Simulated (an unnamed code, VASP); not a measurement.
**TiClO in two plane-wave programs**

Aim: how closely do two programs agree when they are given the same cell, functional and k mesh? The two relaxations start from unlike cells of this crystal (the structure described is the unnamed code's start), so only their ends are compared.

Program: the unnamed code. Level of theory: plane waves, with VASP 6.6.1 beside it; PBEsol with D3(BJ). Results are calculated unless marked as measured.

## (1) Starting point

It takes space group Pmmn (No. 59, orthorhombic). The conventional cell has a = 3.380 Å, b = 3.790 Å, c = 8.030 Å, α = 90.00°, β = 90.00°, γ = 90.00°. Ti has 4 O at 1.95 to 2.26 Å and 2 Cl at 2.32 Å nearest. Nearest to Cl lie 2 Ti at 2.32 Å. Nearest to O lie 4 Ti at 1.95 to 2.26 Å. Farther neighbours and most contacts between anions are not listed.

Structure file:

```cif
data_structure
_symmetry_space_group_name_H-M 'Pmmn:1'
_symmetry_Int_Tables_number 59
_cell_length_a 3.3800
_cell_length_b 3.7900
_cell_length_c 8.0300
_cell_angle_alpha 90.000
_cell_angle_beta 90.000
_cell_angle_gamma 90.000
_cell_volume 102.87
loop_
_atom_site_label
_atom_site_type_symbol
_atom_site_symmetry_multiplicity
_atom_site_Wyckoff_symbol
_atom_site_fract_x
_atom_site_fract_y
_atom_site_fract_z
_atom_site_occupancy
Ti1 Ti 2 b 0.00000 0.50000 0.12200 1
Cl1 Cl 2 a 0.50000 0.50000 0.32000 1
O1 O 2 a 0.50000 0.50000 0.93500 1
```

## (2) VASP: relaxation of cell and atoms, PBEsol with D3(BJ)

The relaxed volume is the usual yardstick between codes: in a stiff, nearly cubic crystal its relative difference is about their pressure difference at one cell divided by the bulk modulus.

Lines of VASP's logs that name or quote its potential files are left out.

INCAR

```
SYSTEM = TiClO
PREC = Accurate
ENCUT = 600
EDIFF = 1E-07
NELM = 120
ISMEAR = 0
SIGMA = 0.1
LREAL = .FALSE.
ALGO = Normal
GGA = PS
IVDW = 12
NBANDS = 31
LASPH = .TRUE.
LORBIT = 11
LWAVE = .FALSE.
LCHARG = .FALSE.
ISIF = 3
IBRION = 2
NSW = 80
EDIFFG = -0.005
GGA_COMPAT = .FALSE.
NELMIN = 4
KPAR = 2
```

POSCAR

```
TiClO
1.0
    3.1731108581      0.0000000000      0.0000000000
    0.0000000000      3.9606842238      0.0000000000
    0.0000000000      0.0000000000      7.1523926332
Ti Cl O
2 2 2
Direct
    0.0000000000      0.5000000000      0.0963137225
    0.5000000000      0.0000000000      0.9036862775
    0.5000000000      0.5000000000      0.3436270692
    0.0000000000      0.0000000000      0.6563729308
    0.5000000000      0.5000000000      0.9133474793
    0.0000000000      0.0000000000      0.0866525207
```

KPOINTS

```
Automatic mesh
0
Gamma
10 8 4
0 0 0
```

The projector-augmented-wave data sets are Ti_sv, Cl and O (PBE family, release 64).

On the command line:

```bash
mpirun -np 2 vasp_std
```

Numbers of over 12 decimals in the logs are rounded to 6 here.

The log of the run:

```text
[banner, memory and clock lines left out]
running    2 mpi-ranks, on    1 nodes
 distrk:  each k-point on    1 cores,    2 groups
 distr:  one band on    1 cores,    1 groups

 POSCAR found type information on POSCAR TiClO
 POSCAR found :  3 types and       6 ions
|                                                                             |
|               ----> ADVICE to this user running VASP <----                  |
|                                                                             |
|     You enforced a specific xc type in the INCAR file but a different       |
|     [... a line on the potential file left out ...]
|     I HOPE YOU KNOW WHAT YOU ARE DOING!                                     |
|                                                                             |

 LDA part: xc-table for (Slater+PW92), standard interpolation
 POSCAR, INCAR and KPOINTS ok, starting setup
 FFT: planning ... GRIDC
 FFT: planning ... GRID_SOFT
 FFT: planning ... GRID
 WAVECAR not read
 entering main loop
       N       E                     dE             d eps       ncg     rms          rms(c)
DAV:   1     0.689741015944E+03    0.68974E+03   -0.27205E+04  5580   0.196E+03
DAV:   2     0.586587812192E+02   -0.63108E+03   -0.60879E+03  5843   0.552E+02
DAV:   3    -0.460821243442E+02   -0.10474E+03   -0.10225E+03  8916   0.194E+02
DAV:   4    -0.532438127471E+02   -0.71617E+01   -0.70797E+01  8195   0.488E+01
DAV:   5    -0.536648214104E+02   -0.42101E+00   -0.42089E+00  8023   0.989E+00    0.245E+01
DAV:   6    -0.455987422680E+02    0.80661E+01   -0.50857E+01  7431   0.631E+01    0.936E+00
DAV:   7    -0.454116085169E+02    0.18713E+00   -0.68469E+00  7729   0.196E+01    0.664E+00
DAV:   8    -0.453726567145E+02    0.38952E-01   -0.11557E+00  7415   0.937E+00    0.157E+00
DAV:   9    -0.453434703271E+02    0.29186E-01   -0.18698E-01  8002   0.410E+00    0.917E-01
DAV:  10    -0.453448262479E+02   -0.13559E-02   -0.17553E-02  7434   0.108E+00    0.295E-01
DAV:  11    -0.453450957479E+02   -0.26950E-03   -0.19171E-03  7420   0.330E-01    0.965E-02
DAV:  12    -0.453451313836E+02   -0.35636E-04   -0.62947E-04  7705   0.214E-01    0.294E-02
DAV:  13    -0.453451330684E+02   -0.16849E-05   -0.10121E-04  7609   0.939E-02    0.286E-02
DAV:  14    -0.453451347827E+02   -0.17142E-05   -0.15580E-05  7188   0.300E-02    0.883E-03
DAV:  15    -0.453451366412E+02   -0.18585E-05   -0.38344E-06  7542   0.140E-02    0.298E-03
DAV:  16    -0.453451369568E+02   -0.31570E-06   -0.70362E-07  5814   0.505E-03    0.188E-03
DAV:  17    -0.453451369902E+02   -0.33351E-07   -0.54663E-08  4281   0.222E-03
   1 F= -.46780145E+02 E0= -.46771227E+02  d E =-.467801E+02
[...]
2 F= -.46780154E+02 E0= -.46771247E+02  d E =-.893372E-05
[...]
3 F= -.46780155E+02 E0= -.46771253E+02  d E =-.986955E-05
 curvature:  -0.70 expect dE=-0.936E-05 dE for cont linesearch -0.560E-07
 trial: gam= 0.83222 g(F)=  0.417E-05 g(S)=  0.917E-05 ort = 0.108E-05 (trialstep = 0.628E+00)
 search vector abs. value=  0.253E-04
 bond charge predicted
       N       E                     dE             d eps       ncg     rms          rms(c)
DAV:   1    -0.453453231086E+02    0.21669E-03   -0.14171E-03  7087   0.508E-01    0.320E-02
DAV:   2    -0.453453225763E+02    0.53230E-06   -0.19474E-04  6306   0.109E-01    0.160E-02
DAV:   3    -0.453453188357E+02    0.37407E-05   -0.25093E-05  7462   0.346E-02    0.661E-03
DAV:   4    -0.453453187664E+02    0.69268E-07   -0.41807E-06  8600   0.121E-02    0.343E-03
DAV:   5    -0.453453189611E+02   -0.19472E-06   -0.53471E-07  6229   0.602E-03    0.188E-03
DAV:   6    -0.453453191465E+02   -0.18541E-06   -0.14462E-07  3999   0.282E-03    0.111E-03
DAV:   7    -0.453453193161E+02   -0.16954E-06   -0.10696E-07  3674   0.258E-03    0.311E-04
DAV:   8    -0.453453193228E+02   -0.66821E-08   -0.36744E-08  3343   0.161E-03
   4 F= -.46780154E+02 E0= -.46771263E+02  d E =0.712622E-06
 trial-energy change:    0.000001  1 .order   -0.000007   -0.000009   -0.000005
 step:   1.3170(harm=  1.3170)  dis= 0.00060  next Energy=   -46.780164 (dE=-0.938E-05)
 reached required accuracy - stopping structural energy minimisation
```

Parts of OUTCAR (step 2):

```text
ion  position               nearest neighbor table
   1  0.000  0.500  0.096-   6 1.98   6 1.98   5 2.06   5 2.06   3 2.38   3 2.38   2 2.89   2 2.89
                             2 2.89   2 2.89
   2  0.500  0.000  0.904-   5 1.98   5 1.98   6 2.06   6 2.06   4 2.38   4 2.38   1 2.89   1 2.89
                             1 2.89   1 2.89
   3  0.500  0.500  0.344-   1 2.38   1 2.38
   4  0.000  0.000  0.656-   2 2.38   2 2.38
   5  0.500  0.500  0.913-   2 1.98   2 1.98   1 2.06   1 2.06
   6  0.000  0.000  0.087-   1 1.98   1 1.98   2 2.06   2 2.06

  LATTYP: Found a simple orthorhombic cell.
 ALAT       =     3.1731108581
 B/A-ratio  =     1.2482022851
 C/A-ratio  =     2.2540632688

 Subroutine GETGRP returns: Found  8 space group operations
 (whereof  4 operations were pure point group operations)

The static configuration has the point symmetry C_2v.
 The point group associated with its full space group is D_2h.

 Found     90 irreducible k-points:

   k-points           NKPTS =     90   k-points in BZ     NKDIM =     90   number of bands    NBANDS=     31

   dimension x,y,z NGX =    28 NGY =   32 NGZ =   60
   dimension x,y,z NGXF=    56 NGYF=   64 NGZF=  120

   ENCUT  =  600.0 eV  44.10 Ry    6.64 a.u.   6.34  7.91 14.29*2*pi/ulx,y,z

   NELECT =      50.0000    total number of electrons

 k-points in reciprocal lattice and weights: Automatic mesh
   0.00000000  0.00000000  0.00000000       0.003
   0.10000000  0.00000000  0.00000000       0.006
   0.20000000  0.00000000  0.00000000       0.006
   0.30000000  0.00000000  0.00000000       0.006
   0.40000000  0.00000000  0.00000000       0.006
   0.50000000  0.00000000  0.00000000       0.003
   0.00000000  0.12500000  0.00000000       0.006
   0.10000000  0.12500000  0.00000000       0.013
   0.20000000  0.12500000  0.00000000       0.013
[...]
0.40000000  0.50000000  0.50000000       0.006
   0.50000000  0.50000000  0.50000000       0.003

 Edisp (eV)   -1.43462

 average (electrostatic) potential at core
       1 -75.8635       2 -75.8635       3 -90.4496       4 -90.4496       5 -71.0718
       6 -71.0718

 E-fermi :   5.9982

 k-point     1 :       0.0000    0.0000    0.0000
  band No.  band energies     occupation
    ...
     22       2.8695      2.00000
     23       2.8811      2.00000
     24       3.3381      2.00000
     25       5.4075      2.00000
     26       5.4672      2.00000
     27       6.5205      0.00000
     28       6.6956      0.00000
     29       7.2480      0.00000
     30       7.5676      0.00000
     31       8.0232      0.00000

 k-point     2 :       0.1000    0.0000    0.0000
  band No.  band energies     occupation
    ...
     22       2.7532      2.00000
     23       2.8199      2.00000
     24       2.8848      2.00000
     25       5.4230      2.00000
     26       5.7423      1.99970
     27       6.3876      0.00000
     28       6.8536      0.00000
     29       7.2730      0.00000
     30       7.5868      0.00000
     31       8.0813      0.00000

 k-point     3 :       0.2000    0.0000    0.0000
  band No.  band energies     occupation
    ...
     22       2.1553      2.00000
     23       2.5228      2.00000
     24       2.5607      2.00000
     25       5.4382      2.00000
     26       6.0430      0.52642
     27       6.2130      0.00239
     28       7.1049      0.00000
     29       7.3257      0.00000
     30       7.6315      0.00000
     31       8.1493      0.00000

 Edisp (eV)   -1.43483

  Total       0.00282    -0.01558    -0.01229     0.00000     0.00000     0.00000
  in kB       0.05023    -0.27774    -0.21905     0.00000     0.00000     0.00000
  external pressure =       -0.15 kB  Pullay stress =        0.00 kB

  energy-cutoff  :      600.00
  volume of cell :       89.90
      direct lattice vectors                 reciprocal lattice vectors
     3.173737039  0.000000000  0.000000000     0.315085966  0.000000000  0.000000000
     0.000000000  3.962126430  0.000000000     0.000000000  0.252389725  0.000000000
     0.000000000  0.000000000  7.149180308     0.000000000  0.000000000  0.139876176

 POSITION                                       TOTAL-FORCE (eV/Angst)
 -----------------------------------------------------------------------------------
      0.00000      1.98106      0.68801         0.000000      0.000000     -0.003401
      1.58687      0.00000      6.46117         0.000000      0.000000      0.003401
      1.58687      1.98106      2.45683         0.000000      0.000000      0.002663
      0.00000      0.00000      4.69235         0.000000      0.000000     -0.002663
      1.58687      1.98106      6.52989         0.000000      0.000000     -0.001081
      0.00000      0.00000      0.61929         0.000000      0.000000      0.001081
 -----------------------------------------------------------------------------------
    total drift:                                0.000000      0.000000      0.000000

  FREE ENERGIE OF THE ION-ELECTRON SYSTEM (eV)
  ---------------------------------------------------
  free  energy   TOTEN  =       -46.7801542718 eV

  energy  without entropy=      -46.7623726019  energy(sigma->0) =      -46.77126344

 reached required accuracy - stopping structural energy minimisation

 total charge
# of ion       s       p       d       tot
------------------------------------------
    1        2.186   6.220   1.931  10.336
    2        2.186   6.220   1.931  10.336
    3        1.597   3.518   0.000   5.115
    4        1.597   3.518   0.000   5.115
    5        1.560   3.478   0.000   5.039
    6        1.560   3.478   0.000   5.039
--------------------------------------------------
tot         10.685  26.433   3.861  40.979

[... 3 further parts left out ...]
```

CONTCAR:

```
TiClO
   1.00000000000000
     3.1737370392969826    0.0000000000000000    0.0000000000000000
     0.0000000000000000    3.9621264304139574    0.0000000000000000
     0.0000000000000000    0.0000000000000000    7.1491803077395000
  Ti              Cl              O
     2     2     2
Direct
     0.0000000000000000    0.5000000000000000    0.0962356822109878
     0.5000000000000000    0.0000000000000000    0.9037643177890122
     0.5000000000000000    0.5000000000000000    0.3436526132896832
     0.0000000000000000    0.0000000000000000    0.6563473867103168
     0.5000000000000000    0.5000000000000000    0.9133767245698905
     0.0000000000000000    0.0000000000000000    0.0866232754301096
```

This run has no spin polarisation, so a moment on Ti, if there is one, isn't seen. The run keeps the 8 symmetry operations of its start, so it cannot find a distortion of lower symmetry.

(Part 1 of 2 ends here.)

[Lines on the potential files, build, host, timing and source positions are cut from VASP's logs without a mark.]

[Logs are printed without paths, hosts, clocks, repeated set-up lines and the standing remarks that a program may print on its own settings, such as how far it seeks lower states.]

[Hosts, paths, dates, database ids (printed as entryN), source tags and the programs' standing remarks are cut or masked in the printed files.]

[VASP runs that did not converge can be left out without a line of their own.]
